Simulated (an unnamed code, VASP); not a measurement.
## ZrS2 in two plane-wave programs

Wanted: the spread between two codes on one cell, functional and k mesh. The cell is taken from a series of runs on this material, whose earlier steps may have relaxed, scaled, displaced or heated it; both programs get it as it stands.

Main program and level: unnamed code; plane waves, with VASP 6.6.1 beside it; LDA.

### Step 1. The starting structure

Symmetry: P-3m1, No. 164, trigonal system. The conventional cell has a = 3.595 Å, b = 3.595 Å, c = 5.654 Å, α = 90.00°, β = 90.00°, γ = 120.00°. Zr has 6 S at 2.53 Å nearest. S has 3 Zr at 2.53 Å nearest. Farther neighbours and most contacts between anions are not listed.

### Step 2. VASP: zone-centre phonons, LDA

Second derivatives magnify differences that forces hide, and they need a tight electronic threshold.

Lines of VASP's logs that name or quote its potential files are left out.

Input file INCAR:

```
SYSTEM = ZrS2
PREC = Accurate
ENCUT = 500
EDIFF = 1E-08
NELM = 120
ISMEAR = 0
SIGMA = 0.01
LREAL = .FALSE.
ALGO = Normal
GGA = CA
NBANDS = 18
LASPH = .TRUE.
LORBIT = 11
LWAVE = .FALSE.
LCHARG = .FALSE.
ISIF = 2
IBRION = 8
LEPSILON = .TRUE.
GGA_COMPAT = .FALSE.
EFERMI = MIDGAP
KPAR = 2
```

Input file POSCAR:

```
ZrS2
1.0
    3.5952320858      0.0000000000      0.0000000000
   -1.7976160429      3.1135623188      0.0000000000
    0.0000000000      0.0000000000      5.6540709991
Zr S
1 2
Direct
    0.0000000000      0.0000000000      0.0000000000
    0.6666666667      0.3333333333      0.7432432613
    0.3333333333      0.6666666667      0.2567567387
```

Input file KPOINTS:

```
Automatic mesh
0
Gamma
12 12 6
0 0 0
```

The projector-augmented-wave data sets are Zr_sv and S (LDA family, release 64).

Command:

```
mpirun -np 2 vasp_std
```

Numbers of over 12 decimals in the logs are rounded to 6 here.

What it wrote:

```text
[banner, memory and clock lines left out]
running    2 mpi-ranks, on    1 nodes
 distrk:  each k-point on    1 cores,    2 groups
 distr:  one band on    1 cores,    1 groups

 POSCAR found type information on POSCAR ZrS
 POSCAR found :  2 types and       3 ions
 LDA part: xc-table for (Slater(with rela. corr.)+CA(PZ))
 , standard interpolation
 POSCAR, INCAR and KPOINTS ok, starting setup
 FFT: planning ... GRIDC
 FFT: planning ... GRID_SOFT
 FFT: planning ... GRID
 WAVECAR not read
 entering main loop
       N       E                     dE             d eps       ncg     rms          rms(c)
DAV:   1     0.161433978746E+03    0.16143E+03   -0.11890E+04  3600   0.120E+03
DAV:   2    -0.158310938759E+02   -0.17727E+03   -0.17376E+03  4576   0.288E+02
DAV:   3    -0.251448518147E+02   -0.93138E+01   -0.92667E+01  6062   0.599E+01
DAV:   4    -0.253279673308E+02   -0.18312E+00   -0.18292E+00  5002   0.768E+00
DAV:   5    -0.253331573303E+02   -0.51900E-02   -0.51886E-02  5590   0.107E+00    0.177E+01
DAV:   6    -0.234947672076E+02    0.18384E+01   -0.62030E+00  4126   0.141E+01    0.847E+00
DAV:   7    -0.234059332189E+02    0.88834E-01   -0.58608E-01  5174   0.427E+00    0.388E+00
DAV:   8    -0.233999072698E+02    0.60259E-02   -0.80569E-02  4702   0.166E+00    0.717E-01
DAV:   9    -0.233982972965E+02    0.16100E-02   -0.96832E-03  4152   0.678E-01    0.444E-01
DAV:  10    -0.233983776748E+02   -0.80378E-04   -0.18603E-03  4842   0.321E-01    0.302E-01
DAV:  11    -0.233983138574E+02    0.63817E-04   -0.14146E-04  4452   0.956E-02    0.568E-02
DAV:  12    -0.233983154055E+02   -0.15481E-05   -0.27689E-05  4398   0.335E-02    0.246E-02
DAV:  13    -0.233983140765E+02    0.13290E-05   -0.57276E-06  4072   0.136E-02    0.748E-03
DAV:  14    -0.233983140837E+02   -0.72632E-08   -0.25912E-07  5372   0.286E-03    0.217E-03
DAV:  15    -0.233983140800E+02    0.37967E-08   -0.28728E-08  3856   0.103E-03
   1 F= -.23398314E+02 E0= -.23398314E+02  d E =0.000000E+00
 Linear response reoptimize wavefunctions to high precision
DAV:   1    -0.233983140809E+02   -0.99908E-09   -0.75208E-09  4382   0.517E-04
DAV:   2    -0.233983140810E+02   -0.31378E-10   -0.93303E-11  2310   0.693E-05
 Linear response G [H, r] |phi>, progress :
  Direction:   1
       N       E                     dE             d eps       ncg     rms
RMM:   1    -0.944886346636E+02   -0.94489E+02    0.67814E+02  7748   0.164E+02
RMM:   2    -0.902532783305E+02    0.42354E+01   -0.35717E+01  6888   0.318E+01
RMM:   3    -0.920373204477E+02   -0.17840E+01   -0.10910E+01  8590   0.111E+01
RMM:   4    -0.923887230020E+02   -0.35140E+00   -0.32310E+00  9047   0.530E+00
RMM:   5    -0.924546492420E+02   -0.65926E-01   -0.60436E-01  9093   0.211E+00
RMM:   6    -0.924673877637E+02   -0.12739E-01   -0.12653E-01  9137   0.880E-01
RMM:   7    -0.924688086680E+02   -0.14209E-02   -0.91838E-03  9206   0.363E-01
RMM:   8    -0.924701433439E+02   -0.13347E-02   -0.24769E-02  9323   0.160E-01
RMM:   9    -0.924694927092E+02    0.65063E-03   -0.14588E-02  9340   0.729E-02
RMM:  10    -0.924698674001E+02   -0.37469E-03   -0.12503E-02  9364   0.357E-02
RMM:  11    -0.924696798382E+02    0.18756E-03   -0.35936E-03  9299   0.185E-02
RMM:  12    -0.924697225422E+02   -0.42704E-04   -0.28050E-03  9151   0.104E-02
RMM:  13    -0.924695645085E+02    0.15803E-03    0.80509E-05  9057   0.664E-03
RMM:  14    -0.924694708795E+02    0.93629E-04    0.10603E-03  8840   0.479E-03
RMM:  15    -0.924694459925E+02    0.24887E-04    0.16509E-03  8649   0.391E-03
RMM:  16    -0.924694110452E+02    0.34947E-04    0.18466E-03  8343   0.346E-03
RMM:  17    -0.924694066419E+02    0.44033E-05    0.20292E-03  8070   0.325E-03
RMM:  18    -0.924693963257E+02    0.10316E-04    0.20698E-03  7703   0.315E-03
RMM:  19    -0.924694085212E+02   -0.12195E-04    0.20692E-03  7430   0.310E-03
RMM:  20    -0.924693900112E+02    0.18510E-04    0.21735E-03  7128   0.307E-03
 Linear response G [H, r] |phi>, progress :
  Direction:   2
       N       E                     dE             d eps       ncg     rms
RMM:   1    -0.901772243528E+02   -0.90177E+02    0.73525E+02  7842   0.166E+02
RMM:   2    -0.908755762056E+02   -0.69835E+00   -0.38715E+01  7031   0.329E+01
RMM:   3    -0.927112328083E+02   -0.18357E+01   -0.12064E+01  8752   0.119E+01
RMM:   4    -0.931071056295E+02   -0.39587E+00   -0.33821E+00  9214   0.556E+00
RMM:   5    -0.931871906797E+02   -0.80085E-01   -0.69226E-01  9238   0.229E+00
RMM:   6    -0.932035174429E+02   -0.16327E-01   -0.15501E-01  9343   0.999E-01
RMM:   7    -0.932060357363E+02   -0.25183E-02    0.19869E-03  9364   0.411E-01
RMM:   8    -0.932060902501E+02   -0.54514E-04    0.54294E-03  9507   0.181E-01
RMM:   9    -0.932072002319E+02   -0.11100E-02    0.37912E-03  9627   0.798E-02
RMM:  10    -0.932072266090E+02   -0.26377E-04   -0.23649E-03  9675   0.383E-02
RMM:  11    -0.932072467440E+02   -0.20135E-04    0.32560E-04  9628   0.194E-02
[...]
RMM:   5    -0.119120837411E+01   -0.14063E-01   -0.20253E-02  6739   0.652E-01    0.167E-01
RMM:   6    -0.119493010972E+01   -0.37217E-02   -0.39712E-03  7829   0.197E-01    0.130E-01
RMM:   7    -0.119748607435E+01   -0.25560E-02   -0.12107E-03  7154   0.125E-01    0.435E-02
RMM:   8    -0.119800095314E+01   -0.51488E-03   -0.60871E-04  7969   0.543E-02    0.164E-02
[...]
first order change of Fermi-energy   0.65872E-04
 force on displaced ion       1 direction 1 :  -3.951   0.000   0.000
 Born effective charge ion    1 direction 1 :   7.094   0.000   0.000
 Linear response progress:
  Degree of freedom:   2/  4
       N       E                     dE             d eps       ncg     rms          rms(c)
RMM:   1    -0.790421937071E+00   -0.79042E+00    0.31127E+00  4061   0.149E+01
RMM:   2    -0.739271789146E+00    0.51150E-01   -0.18150E-01  5742   0.262E+00    0.234E-01
RMM:   3    -0.741797255743E+00   -0.25255E-02   -0.43741E-02  7108   0.804E-01    0.115E-01
RMM:   4    -0.744913859122E+00   -0.31166E-02   -0.12108E-02  8363   0.288E-01    0.962E-02
RMM:   5    -0.745185415354E+00   -0.27156E-03   -0.21754E-04  8559   0.666E-02    0.509E-02
RMM:   6    -0.745244550011E+00   -0.59135E-04   -0.54112E-05  8241   0.360E-02    0.597E-03
RMM:   7    -0.745229925985E+00    0.14624E-04   -0.18725E-05  8925   0.158E-02    0.297E-03
RMM:   8    -0.745211975070E+00    0.17951E-04   -0.99539E-06  9364   0.951E-03    0.127E-03
RMM:   9    -0.745220641264E+00   -0.86662E-05   -0.68994E-06  8810   0.505E-03    0.230E-04
RMM:  10    -0.745217586464E+00    0.30548E-05   -0.10400E-05  9409   0.303E-03    0.206E-04
RMM:  11    -0.745216785447E+00    0.80102E-06   -0.77715E-06  9340   0.211E-03    0.746E-05
RMM:  12    -0.745216408267E+00    0.37718E-06   -0.36174E-06  9519   0.151E-03    0.710E-05
RMM:  13    -0.745215992378E+00    0.41589E-06   -0.33707E-06  9480   0.115E-03    0.518E-05
RMM:  14    -0.745215676615E+00    0.31576E-06   -0.13387E-06  9501   0.914E-04    0.350E-05
RMM:  15    -0.745215110523E+00    0.56609E-06   -0.21572E-06  9079   0.759E-04    0.266E-05
RMM:  16    -0.745215467157E+00   -0.35663E-06   -0.13081E-06  9049   0.637E-04    0.373E-05
RMM:  17    -0.745215249227E+00    0.21793E-06   -0.12711E-06  9228   0.535E-04    0.356E-05
RMM:  18    -0.745215266077E+00   -0.16849E-07   -0.10809E-06  9624   0.460E-04    0.456E-05
RMM:  19    -0.745215346581E+00   -0.80505E-07   -0.17173E-06  9211   0.401E-04    0.586E-05
RMM:  20    -0.745215159736E+00    0.18684E-06   -0.40759E-07  8973   0.356E-04    0.569E-05
RMM:  21    -0.745215129281E+00    0.30455E-07   -0.56787E-07  9157   0.316E-04    0.587E-05
RMM:  22    -0.745215179280E+00   -0.49999E-07   -0.77586E-07  8806   0.282E-04    0.664E-05
 first order change of Fermi-energy  -0.59976E-05
 force on displaced ion       1 direction 3 :  -0.000  -0.000 -14.818
 Born effective charge ion    1 direction 3 :  -0.000  -0.000   2.234
 Linear response progress:
  Degree of freedom:   3/  4
       N       E                     dE             d eps       ncg     rms          rms(c)
RMM:   1    -0.115682948206E+00   -0.11568E+00   -0.12780E-01 40735   0.177E+00
RMM:   2    -0.102575720666E+00    0.13107E-01   -0.10511E-02 31291   0.527E-01    0.136E-01
RMM:   3    -0.103079117800E+00   -0.50340E-03   -0.11347E-03 32981   0.176E-01    0.671E-02
RMM:   4    -0.103629067412E+00   -0.54995E-03   -0.45972E-04 33238   0.931E-02    0.184E-02
RMM:   5    -0.103642183236E+00   -0.13116E-04   -0.11680E-04 37997   0.364E-02    0.124E-02
RMM:   6    -0.103647929943E+00   -0.57467E-05   -0.20944E-05 38808   0.147E-02    0.408E-03
RMM:   7    -0.103656496771E+00   -0.85668E-05   -0.17354E-05 39138   0.638E-03    0.214E-03
RMM:   8    -0.103664284594E+00   -0.77878E-05   -0.82413E-06 40000   0.330E-03    0.512E-04
RMM:   9    -0.103661194112E+00    0.30905E-05   -0.22015E-06 41009   0.151E-03    0.284E-04
RMM:  10    -0.103662479612E+00   -0.12855E-05   -0.73703E-06 40912   0.814E-04    0.102E-04
RMM:  11    -0.103662702912E+00   -0.22330E-06   -0.30903E-07 42524   0.427E-04    0.501E-05
RMM:  12    -0.103662766651E+00   -0.63740E-07   -0.17621E-06 41176   0.236E-04    0.151E-05
RMM:  13    -0.103662776203E+00   -0.95512E-08   -0.44922E-07 42443   0.148E-04    0.833E-06
RMM:  14    -0.103662826946E+00   -0.50743E-07   -0.56578E-07 40836   0.108E-04    0.343E-06
RMM:  15    -0.103662827503E+00   -0.55652E-09   -0.17246E-07 41831   0.865E-05    0.286E-06
RMM:  16    -0.103662833970E+00   -0.64670E-08   -0.21296E-07 40296   0.760E-05    0.120E-06
RMM:  17    -0.103662836146E+00   -0.21767E-08   -0.10234E-07 40279   0.703E-05    0.676E-07
RMM:  18    -0.103662836278E+00   -0.13176E-09   -0.12249E-07 36917   0.673E-05    0.490E-07
RMM:  19    -0.103662836762E+00   -0.48433E-09   -0.88687E-08 35107   0.659E-05    0.435E-07
 first order change of Fermi-energy  -0.13452E-04
 force on displaced ion       2 direction 1 :  -4.811  -0.000  -0.001
 Born effective charge ion    2 direction 1 :  -3.556  -0.000   0.000
 Linear response progress:
  Degree of freedom:   4/  4
       N       E                     dE             d eps       ncg     rms          rms(c)
RMM:   1    -0.136471062031E+00   -0.13647E+00   -0.12054E-01  9129   0.176E+00
RMM:   2    -0.122181874781E+00    0.14289E-01   -0.10608E-02  6914   0.519E-01    0.241E-01
RMM:   3    -0.122497740696E+00   -0.31587E-03   -0.12623E-03  7105   0.177E-01    0.142E-01
RMM:   4    -0.122757067751E+00   -0.25933E-03   -0.27845E-04  7664   0.702E-02    0.613E-02
RMM:   5    -0.122913549718E+00   -0.15648E-03   -0.74333E-05  8054   0.357E-02    0.132E-02
RMM:   6    -0.122885062737E+00    0.28487E-04   -0.18271E-05  8390   0.157E-02    0.622E-03
RMM:   7    -0.122875752966E+00    0.93098E-05   -0.80511E-06  8433   0.782E-03    0.252E-03
RMM:   8    -0.122879331187E+00   -0.35782E-05   -0.15833E-05  8726   0.358E-03    0.918E-04
RMM:   9    -0.122880379479E+00   -0.10483E-05   -0.42564E-06  8836   0.165E-03    0.373E-04
RMM:  10    -0.122881671274E+00   -0.12918E-05   -0.21581E-06  8736   0.919E-04    0.220E-04
RMM:  11    -0.122881074090E+00    0.59718E-06    0.51139E-07  8972   0.473E-04    0.687E-05
RMM:  12    -0.122881165835E+00   -0.91744E-07   -0.18305E-06  8931   0.259E-04    0.478E-05
RMM:  13    -0.122881195330E+00   -0.29496E-07   -0.18643E-07  9245   0.155E-04    0.203E-05
RMM:  14    -0.122881193228E+00    0.21021E-08   -0.23784E-07  8713   0.104E-04    0.830E-06
RMM:  15    -0.122881228815E+00   -0.35587E-07   -0.12044E-07  9071   0.831E-05    0.342E-06
RMM:  16    -0.122881233733E+00   -0.49178E-08    0.89665E-08  8808   0.715E-05    0.231E-06
 first order change of Fermi-energy  -0.17194E+00
 force on displaced ion       2 direction 3 :  -0.000  -0.000  -9.797
 Born effective charge ion    2 direction 3 :   0.000   0.000  -1.117
 Born effective charges drift removed
 Linear response finished
```

[end of part 1 of 2]

[Lines on the potential files, build, host, timing and source positions are cut from VASP's logs without a mark.]

[Logs are printed without paths, hosts, clocks, repeated set-up lines and the standing remarks that a program may print on its own settings, such as how far it seeks lower states.]

[Hosts, paths, dates, database ids (printed as entryN), source tags and the programs' standing remarks are cut or masked in the printed files.]

[VASP runs that did not converge can be left out without a line of their own.]
